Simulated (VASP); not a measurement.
# TaC: structure and properties in VASP, part 2 of 4

Aim: relax TaC, then compute properties on the relaxed cell. The start is a cell from a database of measured crystal structures.

VASP 6.6.1; PBE with D3(BJ); plane waves and PAW (Ta_pv, C).

Still holding for the runs below: This run has no spin polarisation. Its electron count is odd, so without a moment it is a metal by construction. The k-mesh is coarse for a metal.

So far. Step 2 (Full relaxation (PBE + D3(BJ))): It ends with forces that vanish by symmetry and a pressure of 0.02 GPa. The volume lies +0.2 % from that of the database's start.

The database entry behind the starting cell differs from later determinations by our own check (0.1 to 0.3 % short, probably kX units), so it need not match the best structure at ambient conditions.

## Step 3: Density, ELF and potential (PBE + D3(BJ))

A single point on the relaxed cell gives a clean self-consistent state, with density, ELF and potential written out.

Contents of INCAR:

```
SYSTEM = TaC
PREC = Accurate
ENCUT = 520
EDIFF = 1E-06
NELM = 100
ISMEAR = 0
SIGMA = 0.05
LREAL = .FALSE.
ALGO = Normal
GGA = PE
IVDW = 12
NBANDS = 13
LORBIT = 11
LWAVE = .FALSE.
LCHARG = .TRUE.
ISIF = 2
LELF = .TRUE.
LVHAR = .TRUE.
```

Contents of POSCAR:

```
TaC
1.0
    0.0000000000      2.2243448053      2.2243448053
    2.2243448053      0.0000000000      2.2243448053
    2.2243448053      2.2243448053      0.0000000000
Ta C
1 1
Direct
    0.0000000000      0.0000000000      0.0000000000
    0.5000000000      0.5000000000      0.5000000000
```

Contents of KPOINTS:

```
Automatic mesh
0
Gamma
9 9 9
0 0 0
```

PAW data sets: Ta_pv and C (PBE family, release 64).

On the command line:

```sh
$ mpirun -np 2 vasp_std
```

Output:

```text
[banner, memory and clock lines left out]
running    2 mpi-ranks, on    1 nodes
 distrk:  each k-point on    2 cores,    1 groups
 distr:  one band on    1 cores,    2 groups

 POSCAR found type information on POSCAR TaC
 POSCAR found :  2 types and       2 ions
 LDA part: xc-table for (Slater+PW92), standard interpolation
|                                                                             |
|           W    W    AA    RRRRR   N    N  II  N    N   GGGG   !!!           |
|           W    W   A  A   R    R  NN   N  II  NN   N  G    G  !!!           |
|           W    W  A    A  R    R  N N  N  II  N N  N  G       !!!           |
|           W WW W  AAAAAA  RRRRR   N  N N  II  N  N N  G  GGG   !            |
|           WW  WW  A    A  R   R   N   NN  II  N   NN  G    G                |
|           W    W  A    A  R    R  N    N  II  N    N   GGGG   !!!           |
|                                                                             |
|     The number of bands has been changed from the values supplied in        |
|     The orbitals not found in the WAVECAR file will be initialized with     |
|     random numbers, which is usually adequate. For correlated               |
|     calculations, however, you should redo the groundstate calculation.     |
|     I found NBANDS = 13. Now, NBANDS = 14.                                  |
|                                                                             |

 POSCAR, INCAR and KPOINTS ok, starting setup
 FFT: planning ... GRIDC
 FFT: planning ... GRID_SOFT
 FFT: planning ... GRID
 WAVECAR not read
 entering main loop
       N       E                     dE             d eps       ncg     rms          rms(c)
DAV:   1     0.808631211303E+02    0.80863E+02   -0.78545E+03   980   0.105E+03
DAV:   2    -0.231110253171E+02   -0.10397E+03   -0.99390E+02  1178   0.288E+02
DAV:   3    -0.256625932496E+02   -0.25516E+01   -0.25243E+01  1178   0.409E+01
DAV:   4    -0.256766491485E+02   -0.14056E-01   -0.14054E-01  1130   0.333E+00
DAV:   5    -0.256767294594E+02   -0.80311E-04   -0.80310E-04  1126   0.230E-01    0.249E+01
DAV:   6    -0.222252400772E+02    0.34515E+01   -0.75112E+00  1140   0.251E+01    0.904E+00
DAV:   7    -0.222099106591E+02    0.15329E-01   -0.48218E-01  1232   0.493E+00    0.603E+00
DAV:   8    -0.221873734579E+02    0.22537E-01   -0.10195E-01  1154   0.251E+00    0.156E+00
DAV:   9    -0.221808442988E+02    0.65292E-02   -0.13690E-02  1130   0.802E-01    0.122E-01
DAV:  10    -0.221808668693E+02   -0.22570E-04   -0.83218E-04  1280   0.310E-01    0.401E-02
DAV:  11    -0.221808490093E+02    0.17860E-04   -0.38662E-05  1112   0.665E-02    0.881E-03
DAV:  12    -0.221808481700E+02    0.83924E-06   -0.41105E-06  1154   0.185E-02
   1 F= -.23104722E+02 E0= -.23103842E+02  d E =-.176019E-02
```

Elapsed: 4.6 s, on 2 MPI ranks of AMD EPYC 9R14 (Zen 4), shared host; peak memory 0.21 GiB; 7.8 s of CPU time.

Parts of OUTCAR (step 3):

```text
  LATTYP: Found a face centered cubic cell.
 ALAT       =     4.4486896106

The static configuration has the point symmetry O_h .

 Found     35 irreducible k-points:

   k-points           NKPTS =     35   k-points in BZ     NKDIM =     35   number of bands    NBANDS=     14

   NELECT =      15.0000    total number of electrons

 E-fermi :   8.3992

 k-point     1 :       0.0000    0.0000    0.0000
  band No.  band energies     occupation
    ...
      6       7.0873      2.00000
      7       7.0873      2.00000
      8       7.9852      2.00000
      9       7.9852      2.00000
     10       7.9852      2.00000
     11       9.0888      0.00000
     12       9.0888      0.00000
     13      15.0845      0.00000
     14      18.4915      0.00000

 k-point     2 :       0.1111    0.0000    0.0000
  band No.  band energies     occupation
    ...
      5       5.7057      2.00000
      6       6.1803      2.00000
      7       6.1803      2.00000
      8       7.6872      2.00000
      9       7.6872      2.00000
     10       8.6728      0.00000
     11      10.9861      0.00000
     12      10.9861      0.00000
     13      15.7234      0.00000
     14      19.3477      0.00000

 Edisp (eV)   -0.92387

  Total       0.00178     0.00178     0.00178     0.00000     0.00000     0.00000
  in kB       0.12923     0.12923     0.12923     0.00000     0.00000     0.00000
  external pressure =        0.13 kB  Pullay stress =        0.00 kB

 POSITION                                       TOTAL-FORCE (eV/Angst)
 -----------------------------------------------------------------------------------
      0.00000      0.00000      0.00000         0.000000      0.000000     -0.000000
      2.22434      2.22434      2.22434         0.000000      0.000000      0.000000
 -----------------------------------------------------------------------------------
    total drift:                                0.000000     -0.000000     -0.000000

  FREE ENERGIE OF THE ION-ELECTRON SYSTEM (eV)
  ---------------------------------------------------
  free  energy   TOTEN  =       -23.1047220440 eV

  energy  without entropy=      -23.1029618524  energy(sigma->0) =      -23.10384195

[... 7 parts as in an earlier step ...]

[... 5 further parts left out ...]
```

This step gave:

| Item | Value |
| --- | --- |
| SCF cycles | 12 |
| bands | 14 |
| pressure | 0.01292 GPa |

Valence electrons inside each PAW sphere by angular momentum. Sphere charges, by row:

| atom | s (e) | p (e) | d (e) | tot (e) |
| --- | --- | --- | --- | --- |
| Ta1 | 0.304 | 6.278 | 2.384 | 8.967 |
| C2 | 0.865 | 1.593 | 0 | 2.458 |

Valence density in the ac plane of the conventional cell at fractional y = 0.000, with atoms of Ta and C within 0.2 Å of it. It is the smooth field of the valence electrons, not physical close to the nuclei.

Ten even steps from '0' (0.3 e/Å³) to '9' (4.3 e/Å³), each cell a mean:
```
97300233310158
54100122100025
11000001000001
00000000000000
11000133200001
32101478520013
33101599830123
33101589730023
21000255410012
10000011100000
00000000000000
32000011100013
85200133210147
98301233310159
```
Columns run along a (4.4 Å), rows up along c (4.4 Å), edges of the conventional cell, whose origin can differ from the input's. Atoms in or near the plane, at fractional coordinates: Ta at (0.00, 0.00), Ta at (0.50, 0.50), C at (0.50, 0.00), C at (0.00, 0.50).

Electrostatic potential energy in the ac plane of the conventional cell at fractional y = 0.000, with atoms of Ta and C within 0.2 Å of it. With pseudopotentials it is smooth inside the atoms' cores, unlike the true potential.

Values in eV, 14 rows by 14 columns, each cell a mean:
```
-26 -23 -17 -11  -6 -24 -41 -33 -40 -10  -7 -14 -20 -25
-21 -19 -14  -8  -3  -7 -24 -30 -14  -4  -4 -11 -17 -20
-15 -13  -9  -4  -2  -3  -6  -7  -5  -2  -2  -6 -11 -14
 -8  -6  -3  -2  -4  -8 -11 -11  -9  -5  -2  -2  -4  -7
-12  -6  -3  -3  -9 -14 -17 -18 -16 -12  -5  -2  -4 -10
-43 -29  -6  -6 -13 -19 -23 -24 -21 -16  -9  -5 -14 -40
-15 -43 -12  -8 -15 -21 -26 -27 -24 -18 -11  -7 -30 -33
-33 -40 -10  -7 -14 -20 -25 -26 -23 -17 -11  -6 -24 -41
-30 -14  -4  -4 -11 -17 -20 -21 -19 -14  -8  -3  -7 -24
 -7  -5  -2  -2  -6 -11 -14 -15 -13  -9  -4  -2  -3  -6
-11  -9  -5  -2  -2  -4  -7  -8  -6  -3  -2  -4  -8 -11
-18 -16 -12  -5  -2  -4 -10 -12  -6  -3  -3  -9 -14 -17
-24 -21 -16  -9  -5 -14 -40 -43 -29  -6  -6 -13 -19 -23
-27 -24 -18 -11  -7 -30 -33 -15 -43 -12  -8 -15 -21 -26
```
Columns run along a (4.4 Å; values clipped at the 3rd and 97th percentile), rows up along c (4.4 Å), edges of the conventional cell, whose origin can differ from the input's. Atoms in or near the plane, at fractional coordinates: Ta at (0.00, 0.00), Ta at (0.50, 0.50), C at (0.50, 0.00), C at (0.00, 0.50).

ELF in the ac plane of the conventional cell at fractional y = 0.000, with atoms of Ta and C within 0.2 Å of it. It is the smooth field of the valence electrons, not physical close to the nuclei.

Values, 14 rows by 14 columns, each cell a mean:
```
0.05 0.23 0.41 0.30 0.60 0.72 0.40 0.27 0.62 0.73 0.40 0.34 0.35 0.11
0.33 0.40 0.33 0.25 0.55 0.75 0.72 0.71 0.76 0.69 0.37 0.25 0.38 0.35
0.37 0.30 0.20 0.24 0.43 0.55 0.60 0.60 0.58 0.50 0.32 0.20 0.25 0.34
0.41 0.39 0.35 0.30 0.24 0.25 0.30 0.32 0.28 0.24 0.25 0.32 0.37 0.40
0.73 0.72 0.62 0.35 0.20 0.33 0.41 0.40 0.37 0.25 0.24 0.50 0.69 0.73
0.52 0.69 0.72 0.39 0.30 0.40 0.23 0.17 0.31 0.37 0.28 0.58 0.76 0.62
0.11 0.52 0.73 0.41 0.37 0.33 0.05 0.01 0.17 0.40 0.32 0.60 0.71 0.27
0.27 0.62 0.73 0.40 0.34 0.35 0.11 0.05 0.23 0.41 0.30 0.60 0.72 0.40
0.71 0.76 0.69 0.37 0.25 0.38 0.35 0.33 0.40 0.33 0.25 0.55 0.75 0.72
0.60 0.58 0.50 0.32 0.20 0.25 0.34 0.37 0.30 0.20 0.24 0.43 0.55 0.60
0.32 0.28 0.24 0.25 0.32 0.37 0.40 0.41 0.39 0.35 0.30 0.24 0.25 0.30
0.40 0.37 0.25 0.24 0.50 0.69 0.73 0.73 0.72 0.62 0.35 0.20 0.33 0.41
0.17 0.31 0.37 0.28 0.58 0.76 0.62 0.52 0.69 0.72 0.39 0.30 0.40 0.23
0.01 0.17 0.40 0.32 0.60 0.71 0.27 0.11 0.52 0.73 0.41 0.37 0.33 0.05
```
Columns run along a (4.4 Å), rows up along c (4.4 Å), edges of the conventional cell, whose origin can differ from the input's. Atoms in or near the plane, at fractional coordinates: Ta at (0.00, 0.00), Ta at (0.50, 0.50), C at (0.50, 0.00), C at (0.00, 0.50).

In this run the pressure is 0.01 GPa, small enough to go on.

## Step 4: Band structure (PBE + D3(BJ))

Levels along the symmetry lines show where the bands peak and cross; KPOINTS_OPT computes them in the converged potential.

Contents of INCAR:

```
SYSTEM = TaC
PREC = Accurate
ENCUT = 520
EDIFF = 1E-06
NELM = 100
ISMEAR = 0
SIGMA = 0.05
LREAL = .FALSE.
ALGO = Normal
GGA = PE
IVDW = 12
NBANDS = 19
LORBIT = 11
LWAVE = .FALSE.
LCHARG = .FALSE.
KPAR = 2
```

POSCAR is that of step 3.

KPOINTS is that of step 3.

Contents of KPOINTS_OPT:

```
Line mode
16
Line-mode
Reciprocal
  0.00000000   0.00000000   0.00000000 GAMMA
  0.50000000   0.00000000   0.50000000 X

  0.50000000   0.00000000   0.50000000 X
  0.50000000   0.25000000   0.75000000 W

  0.50000000   0.25000000   0.75000000 W
  0.37500000   0.37500000   0.75000000 K

  0.37500000   0.37500000   0.75000000 K
  0.00000000   0.00000000   0.00000000 GAMMA

  0.00000000   0.00000000   0.00000000 GAMMA
  0.50000000   0.50000000   0.50000000 L

  0.50000000   0.50000000   0.50000000 L
  0.62500000   0.25000000   0.62500000 U

  0.62500000   0.25000000   0.62500000 U
  0.50000000   0.25000000   0.75000000 W

  0.50000000   0.25000000   0.75000000 W
  0.50000000   0.50000000   0.50000000 L

  0.50000000   0.50000000   0.50000000 L
  0.37500000   0.37500000   0.75000000 K

  0.62500000   0.25000000   0.62500000 U
  0.50000000   0.00000000   0.50000000 X
```

On the command line:

```sh
$ mpirun -np 2 vasp_std
```

Output:

```text
[... set-up lines as in an earlier step ...]
 entering main loop
       N       E                     dE             d eps       ncg     rms          rms(c)
DAV:   1     0.934871643653E+02    0.93487E+02   -0.72615E+03  1330   0.783E+02
DAV:   2    -0.223950365865E+02   -0.11588E+03   -0.10909E+03  1540   0.244E+02
DAV:   3    -0.256651855747E+02   -0.32701E+01   -0.32318E+01  1508   0.370E+01
DAV:   4    -0.256767038803E+02   -0.11518E-01   -0.11517E-01  1476   0.246E+00
DAV:   5    -0.256767302820E+02   -0.26402E-04   -0.26401E-04  1484   0.122E-01    0.249E+01
DAV:   6    -0.222332887768E+02    0.34434E+01   -0.52305E+00  1585   0.185E+01    0.883E+00
DAV:   7    -0.222098799873E+02    0.23409E-01   -0.40866E-01  1366   0.377E+00    0.615E+00
DAV:   8    -0.221863649034E+02    0.23515E-01   -0.67584E-02  1389   0.194E+00    0.187E+00
DAV:   9    -0.221808490176E+02    0.55159E-02   -0.76875E-03  1411   0.607E-01    0.155E-01
DAV:  10    -0.221808555543E+02   -0.65366E-05   -0.52205E-04  1431   0.185E-01    0.404E-02
DAV:  11    -0.221808498417E+02    0.57125E-05   -0.89906E-06  1407   0.263E-02    0.158E-02
DAV:  12    -0.221808478444E+02    0.19973E-05   -0.13803E-06  1122   0.836E-03    0.326E-03
DAV:  13    -0.221808477696E+02    0.74847E-07   -0.20586E-08   674   0.127E-03
   1 F= -.23104722E+02 E0= -.23103843E+02  d E =-.175799E-02
 Start KPOINTS_OPT (optional k-point list driver)
k-point batch [1-35\160]
       N       E                     dE             ncg
DAV:   1    -0.902729153717E+03   -0.19468E+05     1330
DAV:   2    -0.478528913902E+04   -0.38826E+04     1558
DAV:   3    -0.488299085274E+04   -0.97702E+02     1476
DAV:   4    -0.488330864676E+04   -0.31779E+00     1498
DAV:   5    -0.488330950512E+04   -0.85836E-03     1449
DAV:   6    -0.488330951001E+04   -0.48876E-05     1469
DAV:   7    -0.488330951005E+04   -0.38866E-07     1140
[...]
k-point batch [141-160\160]
       N       E                     dE             ncg
DAV:   1     0.819686820661E+04   -0.14103E+05      760
DAV:   2     0.597902551337E+04   -0.22178E+04      895
DAV:   3     0.592314933342E+04   -0.55876E+02      854
DAV:   4     0.592297359467E+04   -0.17574E+00      802
DAV:   5     0.592297312770E+04   -0.46697E-03      828
DAV:   6     0.592297312501E+04   -0.26868E-05      856
DAV:   7     0.592297312499E+04   -0.24368E-07      650
```

The job ended after 14 s (2 MPI ranks; peak memory 0.27 GiB).

OUTCAR, selected parts (step 4):

```text
The static configuration has the point symmetry O_h .

 Found     35 irreducible k-points:

   k-points           NKPTS =     35   k-points in BZ     NKDIM =     35   number of bands    NBANDS=     19

   NELECT =      15.0000    total number of electrons

 E-fermi :   8.3992

 k-point     1 :       0.0000    0.0000    0.0000
  band No.  band energies     occupation
    ...
      6       7.0874      2.00000
      7       7.0874      2.00000
      8       7.9849      2.00000
      9       7.9849      2.00000
     10       7.9849      2.00000
     11       9.0889      0.00000
     12       9.0889      0.00000
     13      15.0843      0.00000
     14      18.4915      0.00000
     15      21.4066      0.00000
    ...

 k-point     2 :       0.1111    0.0000    0.0000
  band No.  band energies     occupation
    ...
      5       5.7056      2.00000
      6       6.1802      2.00000
      7       6.1802      2.00000
      8       7.6873      2.00000
      9       7.6873      2.00000
     10       8.6726      0.00000
     11      10.9861      0.00000
     12      10.9861      0.00000
     13      15.7232      0.00000
     14      19.3478      0.00000
    ...

 Edisp (eV)   -0.92387

  Total       0.00262     0.00262     0.00262     0.00000     0.00000     0.00000
  in kB       0.19096     0.19096     0.19096     0.00000     0.00000     0.00000
  external pressure =        0.19 kB  Pullay stress =        0.00 kB

 POSITION                                       TOTAL-FORCE (eV/Angst)
 -----------------------------------------------------------------------------------
      0.00000      0.00000      0.00000         0.000000     -0.000000     -0.000000
      2.22434      2.22434      2.22434        -0.000000      0.000000      0.000000
 -----------------------------------------------------------------------------------
    total drift:                                0.000000     -0.000000     -0.000000

  FREE ENERGIE OF THE ION-ELECTRON SYSTEM (eV)
  ---------------------------------------------------
  free  energy   TOTEN  =       -23.1047216436 eV

  energy  without entropy=      -23.1029636525  energy(sigma->0) =      -23.10384265

[... 8 parts as in an earlier step ...]

[... 5 further parts left out ...]
```

Spin-orbit coupling is off here; with elements this heavy it splits and shifts levels by tenths of an eV or more.

This step gave:

```yaml
scf_cycles: 13
bands: 19
pressure: 0.01910 GPa
```

Electronic bands along the path, in eV, zero at the Fermi level; # counts the bands kept:

| point | #1 | #2 | #3 | #4 | #5 | #6 | #7 |
| --- | --- | --- | --- | --- | --- | --- | --- |
| Γ | -1.31 | -1.31 | -1.31 | -0.41 | -0.41 | -0.41 | 0.69 |
| 0.53 of the way | -6.04 | -3.38 | -2.36 | -2.36 | 1.68 | 3.46 | 3.46 |
| X | -4.57 | -4.54 | -1.71 | -1.71 | 2.66 | 4.15 | 4.15 |
| 0.53 of the way | -4.85 | -4.76 | -3.92 | -0.45 | 3.48 | 4.15 | 4.29 |
| W | -5.26 | -4.96 | -4.96 | 1.67 | 1.67 | 4.16 | 5.04 |
| 0.47 of the way | -5.64 | -4.90 | -4.42 | 0.40 | 2.65 | 4.14 | 5.46 |
| K | -5.88 | -4.86 | -3.80 | -0.57 | 3.20 | 4.05 | 6.36 |
| 0.53 of the way | -5.69 | -4.51 | -4.14 | -0.04 | 2.04 | 2.08 | 3.70 |
| Γ | -1.31 | -1.31 | -1.31 | -0.41 | -0.41 | -0.41 | 0.69 |
| 0.47 of the way | -4.90 | -3.88 | -3.88 | 0.28 | 0.28 | 0.97 | 5.47 |
| L | -8.72 | -5.46 | -5.46 | 2.77 | 2.77 | 3.77 | 5.46 |
| 0.53 of the way | -7.60 | -5.09 | -4.86 | 1.26 | 2.73 | 3.41 | 7.39 |
| U | -5.88 | -4.86 | -3.80 | -0.57 | 3.20 | 4.05 | 6.36 |
| 0.47 of the way | -5.69 | -4.89 | -4.31 | 0.21 | 2.76 | 4.13 | 5.59 |
| W | -5.26 | -4.96 | -4.96 | 1.67 | 1.67 | 4.16 | 5.04 |
| 0.47 of the way | -7.29 | -5.04 | -4.76 | 1.65 | 1.84 | 3.73 | 7.41 |
| L | -8.72 | -5.46 | -5.46 | 2.77 | 2.77 | 3.77 | 5.46 |
| 0.53 of the way | -7.60 | -5.09 | -4.86 | 1.26 | 2.73 | 3.41 | 7.39 |
| K | -5.88 | -4.86 | -3.80 | -0.57 | 3.20 | 4.05 | 6.36 |
| jump to U | -5.88 | -4.86 | -3.80 | -0.57 | 3.20 | 4.05 | 6.36 |
| 0.47 of the way | -4.88 | -4.68 | -2.62 | -1.54 | 3.86 | 4.05 | 4.15 |
| X | -4.57 | -4.54 | -1.71 | -1.71 | 2.66 | 4.15 | 4.15 |

Of the projections kept (Ta, C), the largest for each band there; the rest of the weight can lie on other orbitals:

| point | #1 | #2 | #3 | #4 | #5 | #6 | #7 |
| --- | --- | --- | --- | --- | --- | --- | --- |
| Γ | Ta 1.00 | Ta 1.00 | Ta 1.00 | C 0.94 | C 0.94 | C 0.94 | Ta 1.00 |
| X | C 0.56 | Ta 1.00 | C 0.80 | C 0.80 | Ta 1.00 | Ta 1.00 | Ta 1.00 |
| W | Ta 0.54 | Ta 0.64 | Ta 0.64 | Ta 0.68 | Ta 0.68 | Ta 1.00 | Ta 0.98 |
| K | Ta 0.67 | Ta 0.55 | Ta 0.52 | Ta 0.72 | Ta 1.00 | Ta 0.82 | Ta 0.82 |
| Γ | Ta 1.00 | Ta 1.00 | Ta 1.00 | C 0.94 | C 0.94 | C 0.94 | Ta 1.00 |
| L | Ta 0.68 | Ta 0.62 | Ta 0.62 | Ta 0.96 | Ta 0.96 | Ta 0.80 | Ta 0.59 |

The electronic bands as a text plot (rows in eV, shown from -8.0 to 6.7 only):

```
    6.4 |     *      *****        *   *    *  ***** *  *     **
    5.8 |    *         *  *    *         **     *  *     *
    5.2 |   *        **    *                     **     *     *
    4.5 |           *       *        *
    3.9 |  *  *************  *            *   ********  **  *****
    3.3 | *  *    * *   *  ** * *   *    * *** *      **  ** **
    2.7 |   *   **     * *** * *        ******* *     *******   *
    2.1 |     **     **      *  *      **  *     *   ***  *
    1.5 |* ***        *    *  ** * *  **    *     ****     *
    0.9 |***         *    * *  ****  **      *   *
    0.3 |           *  * *   *     **           *           *
   -0.4 |*              *     ***** **        **             *
   -1.0 |*         *            ** *                          *
   -1.6 |**     ***              ***                           **
   -2.2 | ******  *             *  *                           *
   -2.8 | * *                   *   *
   -3.4 |    **    *           *     *                        *
   -4.0 |  *   *        **    **     **       ***            *
   -4.6 |       **************         *     ***** ***     ******
   -5.2 |   *   *    **   *** *       * ******   ************ *
   -5.9 |    ***       **                      **  *         *
   -6.5 |                *   *         *      *     *
   -7.1 |                 ***                *              *
   -7.7 |                               *   *        *     *
         Γ       X    W  K        Γ      L     U  W     L   K|U X
```

There is no gap at this level.

(Part 2 of 4 ends here.)

[Lines on the potential files, build, host, timing and source positions are cut from VASP's logs without a mark.]

[Logs are printed without paths, hosts, clocks, repeated set-up lines and the standing remarks that a program may print on its own settings, such as how far it seeks lower states.]

[Hosts, paths, dates, database ids (printed as entryN), source tags and the programs' standing remarks are cut or masked in the printed files.]

[A measured line is paired with the nearest computed mode of its activity, which favours agreement.]

[In band tables of VASP the shares of atoms and orbitals are scaled to a sum of 1 inside the atoms' spheres.]
